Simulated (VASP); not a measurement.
# LiTmH4 (Imm2) in VASP: relaxation of cell and atoms with PBE

Aim: the relaxation of cell and atoms of LiTmH4 with PBE.

Everything below comes from runs of VASP 6.6.1. Logs are shortened: lines on timing, memory, paths and dates and some standing lists are left out, and cuts for length are marked.

## (1) The cell of the first run

The structure is orthorhombic, space group Imm2 (No. 44). Conventional cell: a = 3.679 Å, b = 5.912 Å, c = 6.281 Å, α = 90.00°, β = 90.00°, γ = 90.00°. Li (site symmetry mm2) has 12 H at 2.55 to 2.68 Å and 4 Tm at 3.00 to 3.23 Å within 3.4 Å. Within 3.3 Å of Tm (site symmetry mm2) lie 12 H at 2.52 to 2.68 Å and 4 Li at 3.00 to 3.23 Å. Within 2.8 Å of H (site symmetry m) lie 4 H at 2.12 to 2.34 Å and 3 Tm at 2.52 to 2.59 Å and 3 Li at 2.64 to 2.68 Å. H (site symmetry m) has 4 H at 2.12 to 2.37 Å and 3 Li at 2.55 Å and 3 Tm at 2.61 to 2.68 Å within 2.8 Å.

The cell was built from a structure type or drawn by symmetry, and may not be a known phase.

## (2) Relaxation of cell and atoms, PBE

INCAR reads:

```
SYSTEM = LiTmH4
PREC     = Accurate       ! precision mode
ENCUT    = 750            ! plane-wave cutoff, eV
EDIFF    = 1E-7           ! SCF threshold, eV
ISMEAR   = 0              ! smearing method
SIGMA    = 0.15           ! smearing width, eV
LREAL    = .FALSE.        ! projectors in reciprocal space
LASPH    = .TRUE.         ! aspherical terms in the spheres
NELM     = 200            ! most SCF steps
ALGO     = Normal         ! electronic algorithm
ISIF     = 3              ! what is computed and relaxed
LWAVE    = .FALSE.        ! write WAVECAR
LCHARG   = .FALSE.        ! write CHGCAR
GGA      = PE             ! functional
IBRION   = 2              ! ionic algorithm
NSW      = 36             ! ionic steps
EDIFFG   = -0.08          ! ionic threshold
GGA_COMPAT= .FALSE.      
NELMIN   = 4            
LMAXMIX  = 6              ! l up to which the mixer works
```

KPOINTS reads:

```
Automatic mesh
0
G
  4 4 4
  0 0 0
```

POSCAR reads:

```
LiTmH4
1.0
   -1.8397283600      2.9558773900      3.1407432400
    1.8397283600     -2.9558773900      3.1407432400
    1.8397283600      2.9558773900     -3.1407432400
Li Tm H
1 1 4
Direct
    0.5409913100      0.5409913100      0.0000000000
    0.9634802300      0.4634802300      0.5000000000
    0.9662822600      0.1646091000      0.8016731700
    0.5335498900      0.8331737600      0.7003761300
    0.1327976300      0.8331737600      0.2996238700
    0.3629359300      0.1646091000      0.1983268300
```

Potentials or basis: VASP PAW PBE potentials, release 64 (Li_sv, Tm_3, H), 4f in core.

Started as:

```sh
$ cat potpaw_PBE.64/Li_sv/POTCAR potpaw_PBE.64/Tm_3/POTCAR potpaw_PBE.64/H/POTCAR > POTCAR
$ mpirun -np 1 vasp_std > vasp.out
```

OUTCAR:

```text
SYSTEM = LiTmH4
   PREC = Accurate
   ENCUT = 750
   EDIFF = 1E-7
   ISMEAR = 0
   LREAL = .FALSE.
   LASPH = .TRUE.
   NELM = 200
   ISIF = 3
   GGA = PE
   IBRION = 2
   NSW = 36
   EDIFFG = -0.08
   NELMIN = 4

 ion  position               nearest neighbor table
   1  0.541  0.541  0.000-   2 3.00   2 3.00
   2  0.963  0.463  0.500-   1 3.00   1 3.00
   3  0.966  0.165  0.802-
   4  0.534  0.833  0.700-
   5  0.133  0.833  0.300-
   6  0.363  0.165  0.198-

  LATTYP: Found a body centered orthorhombic cell.
 ALAT       =     3.6794567200
 B/A-ratio  =     1.6066922999
 C/A-ratio  =     1.7071777053

  Lattice vectors:

 A1 = (  -1.8397283600,   2.9558773900,   3.1407432400)
 A2 = (   1.8397283600,  -2.9558773900,   3.1407432400)
 A3 = (   1.8397283600,   2.9558773900,  -3.1407432400)

Analysis of symmetry for initial positions (statically):
=====================================================================
 Subroutine PRICEL returns:
 Original cell was already a primitive cell.

 Routine SETGRP: Setting up the symmetry group for a
 body centered orthorhombic supercell.

 Subroutine GETGRP returns: Found  4 space group operations
 (whereof  4 operations were pure point group operations)
 out of a pool of  8 trial point group operations.

The static configuration has the point symmetry C_2v.

Analysis of symmetry for dynamics (positions and initial velocities):
=====================================================================
 Subroutine PRICEL returns:
 Original cell was already a primitive cell.

 Routine SETGRP: Setting up the symmetry group for a
 body centered orthorhombic supercell.

 Subroutine GETGRP returns: Found  4 space group operations
 (whereof  4 operations were pure point group operations)
 out of a pool of  8 trial point group operations.

The dynamic configuration has the point symmetry C_2v.

 Subroutine INISYM returns: Found  4 space group operations
 (whereof  4 operations are pure point group operations),
 and found     1 'primitive' translations

----------------------------------------------------------------------------------------

                                     Primitive cell

  volume of cell :      68.3176

  direct lattice vectors                    reciprocal lattice vectors
    -1.839728360  2.955877390  3.140743240     0.000000000  0.169154513  0.159197987
     1.839728360 -2.955877390  3.140743240     0.271779253  0.000000000  0.159197987
     1.839728360  2.955877390 -3.140743240     0.271779253  0.169154513  0.000000000

  length of vectors
     4.688931614  4.688931614  4.688931614     0.232286995  0.314972954  0.320120621

  position of ions in fractional coordinates (direct lattice)
     0.540991310  0.540991310  0.000000000
     0.963480230  0.463480230  0.500000000
     0.966282260  0.164609100  0.801673170
     0.533549890  0.833173760  0.700376130
     0.132797630  0.833173760  0.299623870
     0.362935930  0.164609100  0.198326830

  ion indices of the primitive-cell ions
   primitive index   ion index
                 1           1
                 2           2
                 3           3
                 4           4
                 5           5
                 6           6

----------------------------------------------------------------------------------------

 KPOINTS: Automatic mesh

Automatic generation of k-mesh.
 Grid dimensions read from file:
 generate k-points for:    4    4    4

 Generating k-lattice:

  Cartesian coordinates                     Fractional coordinates (reciprocal lattice)
     0.000000000  0.042288628  0.039799497     0.250000000  0.000000000  0.000000000
     0.067944813  0.000000000  0.039799497     0.000000000  0.250000000  0.000000000
     0.067944813  0.042288628  0.000000000     0.000000000  0.000000000  0.250000000

  Length of vectors
     0.058071749  0.078743238  0.080030155

  Shift w.r.t. Gamma in fractional coordinates (k-lattice)
     0.000000000  0.000000000  0.000000000

 Subroutine IBZKPT returns following result:
 ===========================================

 Found     18 irreducible k-points:

 Following reciprocal coordinates:
            Coordinates               Weight
  0.000000  0.000000  0.000000      1.000000
  0.250000  0.000000 -0.000000      4.000000
  0.500000  0.000000 -0.000000      2.000000
  0.000000  0.250000 -0.000000      4.000000
  0.250000  0.250000 -0.000000      8.000000
  0.500000  0.250000  0.000000      8.000000
[... 10 lines left out ...]
 -0.250000 -0.250000  0.250000      2.000000
  0.500000  0.500000  0.500000      1.000000
   k-points           NKPTS =     18   k-points in BZ     NKDIM =     18   number of bands    NBANDS=     12
   number of dos      NEDOS =    301   number of ions     NIONS =      6
   total plane-waves  NPLWV =  74088
   dimension x,y,z NGX =    42 NGY =   42 NGZ =   42
   dimension x,y,z NGXF=    84 NGYF=   84 NGZF=   84
   ions per type =               1   1   4
   NGX,Y,Z   is equivalent  to a cutoff of  14.89, 14.89, 14.89 a.u.
   NGXF,Y,Z  is equivalent  to a cutoff of  29.78, 29.78, 29.78 a.u.
 SYSTEM =  LiTmH4
   PREC   = accura    normal or accurate (medium, high low for compatibility)
   ISTART =      0    job   : 0-new  1-cont  2-samecut
   ICHARG =      2    charge: 1-file 2-atom 10-const
   ISPIN  =      1    spin polarized calculation?
   LNONCOLLINEAR =      F non collinear calculations
   LSORBIT =      F    spin-orbit coupling
   LASPH  =      T    aspherical Exc in radial PAW
   ENCUT  =  750.0 eV  55.12 Ry    7.42 a.u.  10.47 10.47 10.47*2*pi/ulx,y,z
   NELM   =    200;   NELMIN=  4; NELMDL= -5     # of ELM steps
   EDIFF  = 0.1E-06   stopping-criterion for ELM
   LREAL  =      F    real-space projection
   EDIFFG = -.8E-01   stopping-criterion for IOM
   NSW    =     36    number of steps for IOM
   IBRION =      2    ionic relax: 0-MD 1-quasi-New 2-CG
   NFREE  =      1    steps in history (QN), initial steepest desc. (CG)
   ISIF   =      3    stress and relaxation
   ISYM   =      2    0-nonsym 1-usesym 2-fastsym
   POTIM  = 0.5000    time-step for ionic-motion
   TEBEG  =    0.0;   TEEND  =   0.0 temperature during run
   PSTRESS=    0.0 pullay stress
   NELECT =      16.0000    total number of electrons
   NUPDOWN=      -1.0000    fix difference up-down
   EMIN   =  10.00;   EMAX   =-10.00  energy-range for DOS
   EFERMI =   0.00;   METHOD = LEGACY
   ISMEAR =     0;   SIGMA  =   0.15  broadening in eV -4-tet -1-fermi 0-gaus
   EFERMI_NEDOS =   21; number of points for ismear=-14 and -15
   IALGO  =     38    algorithm
   IMIX   =      4    mixing-type and parameters
     AMIX     =   0.40;   BMIX     =  1.00
     AMIX_MAG =   1.60;   BMIX_MAG =  1.00
  volume/ion in A,a.u.               =      11.39        76.84
  Fermi-wavevector in a.u.,A,eV,Ry     =   1.009107  1.906936 13.854777  1.018297
  Thomas-Fermi vector in A             =   2.142015
   LORBIT       =      0    0 simple, 1 ext, 2 COOP (PROOUT), +10 PAW based schemes
   GGA     = PE    functional components
   LHFCALC =     F    Hartree Fock is set to
   AEXX    =    0.0000 exact exchange contribution
   IVDW    =     0    specifies the selected vdW correction
   LEPSILON=     F    determine dielectric tensor
   LRPA    =     F    only Hartree local field effects (RPA)
 conjugate gradient relaxation of ions
 non-spin polarized calculation
 Gauss-broadening in eV      SIGMA  =   0.15
  energy-cutoff  :      750.00
  volume of cell :       68.32
 maximum number of plane-waves:      3215
 NGX is ok and might be reduce to    42
   NGX = 21   NGY = 21   NGZ = 21

--------------------------------------- Ionic step        1  -------------------------------------------

 number of electron      16.0000004 magnetization

 Free energy of the ion-electron system (eV)
  ---------------------------------------------------
  ext. energy  EPLUGINS =         0.00000000
  ---------------------------------------------------
  free energy    TOTEN  =       -18.89859169 eV

  energy without entropy =      -18.89203414  energy(sigma->0) =      -18.89531292

------------------------ aborting loop because EDIFF is reached ----------------------------------------

  FORCE on cell =-STRESS in cart. coord.  units (eV):
  Direction    XX          YY          ZZ          XY          YZ          ZX
  --------------------------------------------------------------------------------------
  -------------------------------------------------------------------------------------
  Total       -6.0021098     -4.6305880     -5.7615874      0.0000000      0.0000000      0.0000000
  in kB     -140.7608798   -108.5960887   -135.1201732      0.0000000      0.0000000      0.0000000
  external PRESSURE =    -128.1590472 kB  Pullay stress =       0.0000000 kB
[... 25 lines left out ...]
  energy  without entropy=      -18.8920341426  energy(sigma->0) =      -18.89531292

--------------------------------------- Ionic step        2  -------------------------------------------

 number of electron      16.0000000 magnetization

 E-fermi :   2.4832     XC(G=0):  -9.3277

 val. band max:        2.3657895291   @ k =   0.2500  -0.2500   0.2500
 cond. band min:       2.6099137520   @ k =  -0.2500   0.2500   0.2500
 fundamental gap:      0.2441242229
 Fermi energy:         2.4832179924

 k-point     1 :       0.0000    0.0000    0.0000
  band No.  band energies     occupation
      1     -44.9619      2.00000
      2     -23.7351      2.00000
      3     -23.6284      2.00000
      4     -23.3590      2.00000
      5      -6.2688      2.00000
      6      -2.1951      2.00000
      7       1.0546      2.00000
      8       2.1398      1.99879
      9       3.7670      0.00000
     10       4.6204      0.00000
     11       5.1619      0.00000
     12       5.1679      0.00000
[... 326 lines left out ...]
  FREE ENERGIE OF THE ION-ELECTRON SYSTEM (eV)
  ---------------------------------------------------
  free  energy   TOTEN  =       -20.1770026486 eV

  energy  without entropy=      -20.1758962806  energy(sigma->0) =      -20.17644946

 E-fermi :   3.6441     XC(G=0): -10.0303

 val. band max:        3.6035023386   @ k =   0.5000   0.0000  -0.0000
 cond. band min:       3.7354494348   @ k =  -0.2500   0.2500   0.2500
 fundamental gap:      0.1319470962
 Fermi energy:         3.6440651765

 k-point     1 :       0.0000    0.0000    0.0000
  band No.  band energies     occupation
      1     -43.6114      2.00000
      2     -22.0789      2.00000
      3     -22.0117      2.00000
      4     -21.6073      2.00000
      5      -6.3886      2.00000
      6      -2.1430      2.00000
      7       1.7597      2.00000
      8       2.6895      2.00000
      9       5.2699      0.00000
     10       6.2899      0.00000
     11       6.3141      0.00000
     12       6.6609      0.00000
[... 241 lines left out ...]
 k-point    18 :       0.5000    0.5000    0.5000
  band No.  band energies     occupation
      1     -43.6108      2.00000
      2     -22.2093      2.00000
      3     -22.1239      2.00000
      4     -21.6278      2.00000
      5      -3.2115      2.00000
      6      -2.3691      2.00000
      7      -1.6471      2.00000
      8       1.3031      2.00000
      9       6.5902      0.00000
     10       6.9206      0.00000
     11       7.4081      0.00000
     12       7.8502      0.00000

[... ionic steps 4 to 15 ...]

--------------------------------------- Ionic step       16  -------------------------------------------

 number of electron      15.9999998 magnetization

------------------------ aborting loop because EDIFF is reached ----------------------------------------

  FORCE on cell =-STRESS in cart. coord.  units (eV):
  Direction    XX          YY          ZZ          XY          YZ          ZX
  --------------------------------------------------------------------------------------
  -------------------------------------------------------------------------------------
  Total       -0.4475150     -0.4344385      0.0165514      0.0000000      0.0000000      0.0000000
  in kB      -14.0499925    -13.6394509      0.5196403      0.0000000      0.0000000      0.0000000
  external PRESSURE =      -9.0566010 kB  Pullay stress =       0.0000000 kB
[... 65 lines left out ...]
  energy  without entropy=      -20.9824933090  energy(sigma->0) =      -20.98404244

--------------------------------------- Ionic step       18  -------------------------------------------

 number of electron      15.9999999 magnetization

 Free energy of the ion-electron system (eV)
  ---------------------------------------------------
  ext. energy  EPLUGINS =         0.00000000
  ---------------------------------------------------
  free energy    TOTEN  =       -20.99360471 eV

  energy without entropy =      -20.99040398  energy(sigma->0) =      -20.99200435

 E-fermi :   3.1203     XC(G=0):  -9.9289

 val. band max:        2.9913952844   @ k =  -0.2500   0.2500   0.2500
 cond. band min:       3.2957109280   @ k =   0.0000   0.0000   0.0000
 fundamental gap:      0.3043156436
 Fermi energy:         3.1202794780

 k-point     1 :       0.0000    0.0000    0.0000
  band No.  band energies     occupation
      1     -42.9260      2.00000
      2     -22.6129      2.00000
      3     -22.5424      2.00000
      4     -22.3371      2.00000
      5      -6.3299      2.00000
      6      -1.8972      2.00000
      7       1.7158      2.00000
      8       2.9108      1.95177
      9       3.2957      0.09813
     10       5.4940      0.00000
     11       5.7565      0.00000
     12       5.8873      0.00000
[... 286 lines left out ...]
  FREE ENERGIE OF THE ION-ELECTRON SYSTEM (eV)
  ---------------------------------------------------
  free  energy   TOTEN  =       -20.9936047088 eV

  energy  without entropy=      -20.9904039837  energy(sigma->0) =      -20.99200435

 reached required accuracy - stopping structural energy minimisation
```

Wall time 4 min (1 thread of Intel Xeon 6975P-C (Granite Rapids), shared host); peak memory 0.32 GiB.

Results:

* Free energy: -20.9936 eV
* Relaxed volume: 8.36 Å³/atom
* Relaxed cell: a = 4.192 Å, b = 4.192 Å, c = 4.192 Å, α = 130.65°, β = 92.66°, γ = 107.58°
* Space group after relaxing (to 0.1 Å): Immm (No. 71)
* Energy gained by relaxing: 349.2 meV/atom
* Ionic steps: 18
* Pressure after relaxing: 0.2 GPa
* Largest force after relaxing: 0.060 eV/Å
* Band gap on the k mesh: zero (bands 8 and 9 overlap by 1.24 eV)

Forces in eV/Å, atoms in the order of the input:
```
Li   0.000  0.000  0.034
Tm   0.000  0.000 -0.011
H    0.000  0.015 -0.028
H    0.000 -0.057  0.017
H    0.000  0.057  0.017
H    0.000 -0.015 -0.028
```

The path:
```tsv
step	energy change (eV)	largest force (eV/Å)	pressure (GPa)	volume (Å³)
1	0.0000	1.2445	-12.82	68.32
2	-0.7684	1.1910	-9.63	59.70
3	-1.2784	0.6827	-0.78	50.14
4	-1.2933	0.6804	3.31	47.61
5	-1.2963	0.6770	2.21	48.23
6	-1.4025	0.5766	2.07	48.41
7	-1.5878	0.6641	2.10	48.91
8	-1.5986	0.9720	2.25	49.07
9	-1.6972	0.6513	-0.21	50.33
10	-1.7715	0.4194	-3.75	53.07
11	-1.8990	0.5475	-1.51	51.33
12	-1.9412	0.6548	0.61	50.07
13	-1.9423	0.6801	1.14	49.79
14	-2.0270	0.3688	1.06	49.77
15	-2.0470	0.6082	1.33	49.75
16	-2.0868	0.1557	-0.91	51.03
17	-2.0870	0.1288	-1.04	51.12
18	-2.0950	0.0599	0.21	50.18
```

Final structure:
```
Li Tm H
1.0
    -1.75005    2.89469    2.47654
     1.75005   -2.89469    2.47654
     1.75005    2.89469   -2.47654
Li Tm H
1 1 4
Cartesian
  0.0000 0.0000 2.4692
  1.7500 0.0000 0.0003
  1.7500 1.8321 -1.4375
  1.7500 1.8597 1.4411
  0.0000 1.0350 3.9176
  0.0000 1.0626 1.0391
```

Caveat: the k points lie up to 0.52 Å⁻¹ apart in the final cell, too coarse for converged energies and pressures of a metal; the electronic state changed during the relaxation; the volume moved by over 15 % at a fixed basis, so the end points are rough; spin-orbit coupling is left out, which moves the levels of the heavy elements; the 4f electrons are frozen in the core, so they carry no moment and show no levels; the relaxation stopped at a loose force limit of 0.08 eV/Å, so its end isn't a converged minimum. Spin polarisation is off, so any magnetic state and its effect on volume and gap are missing.
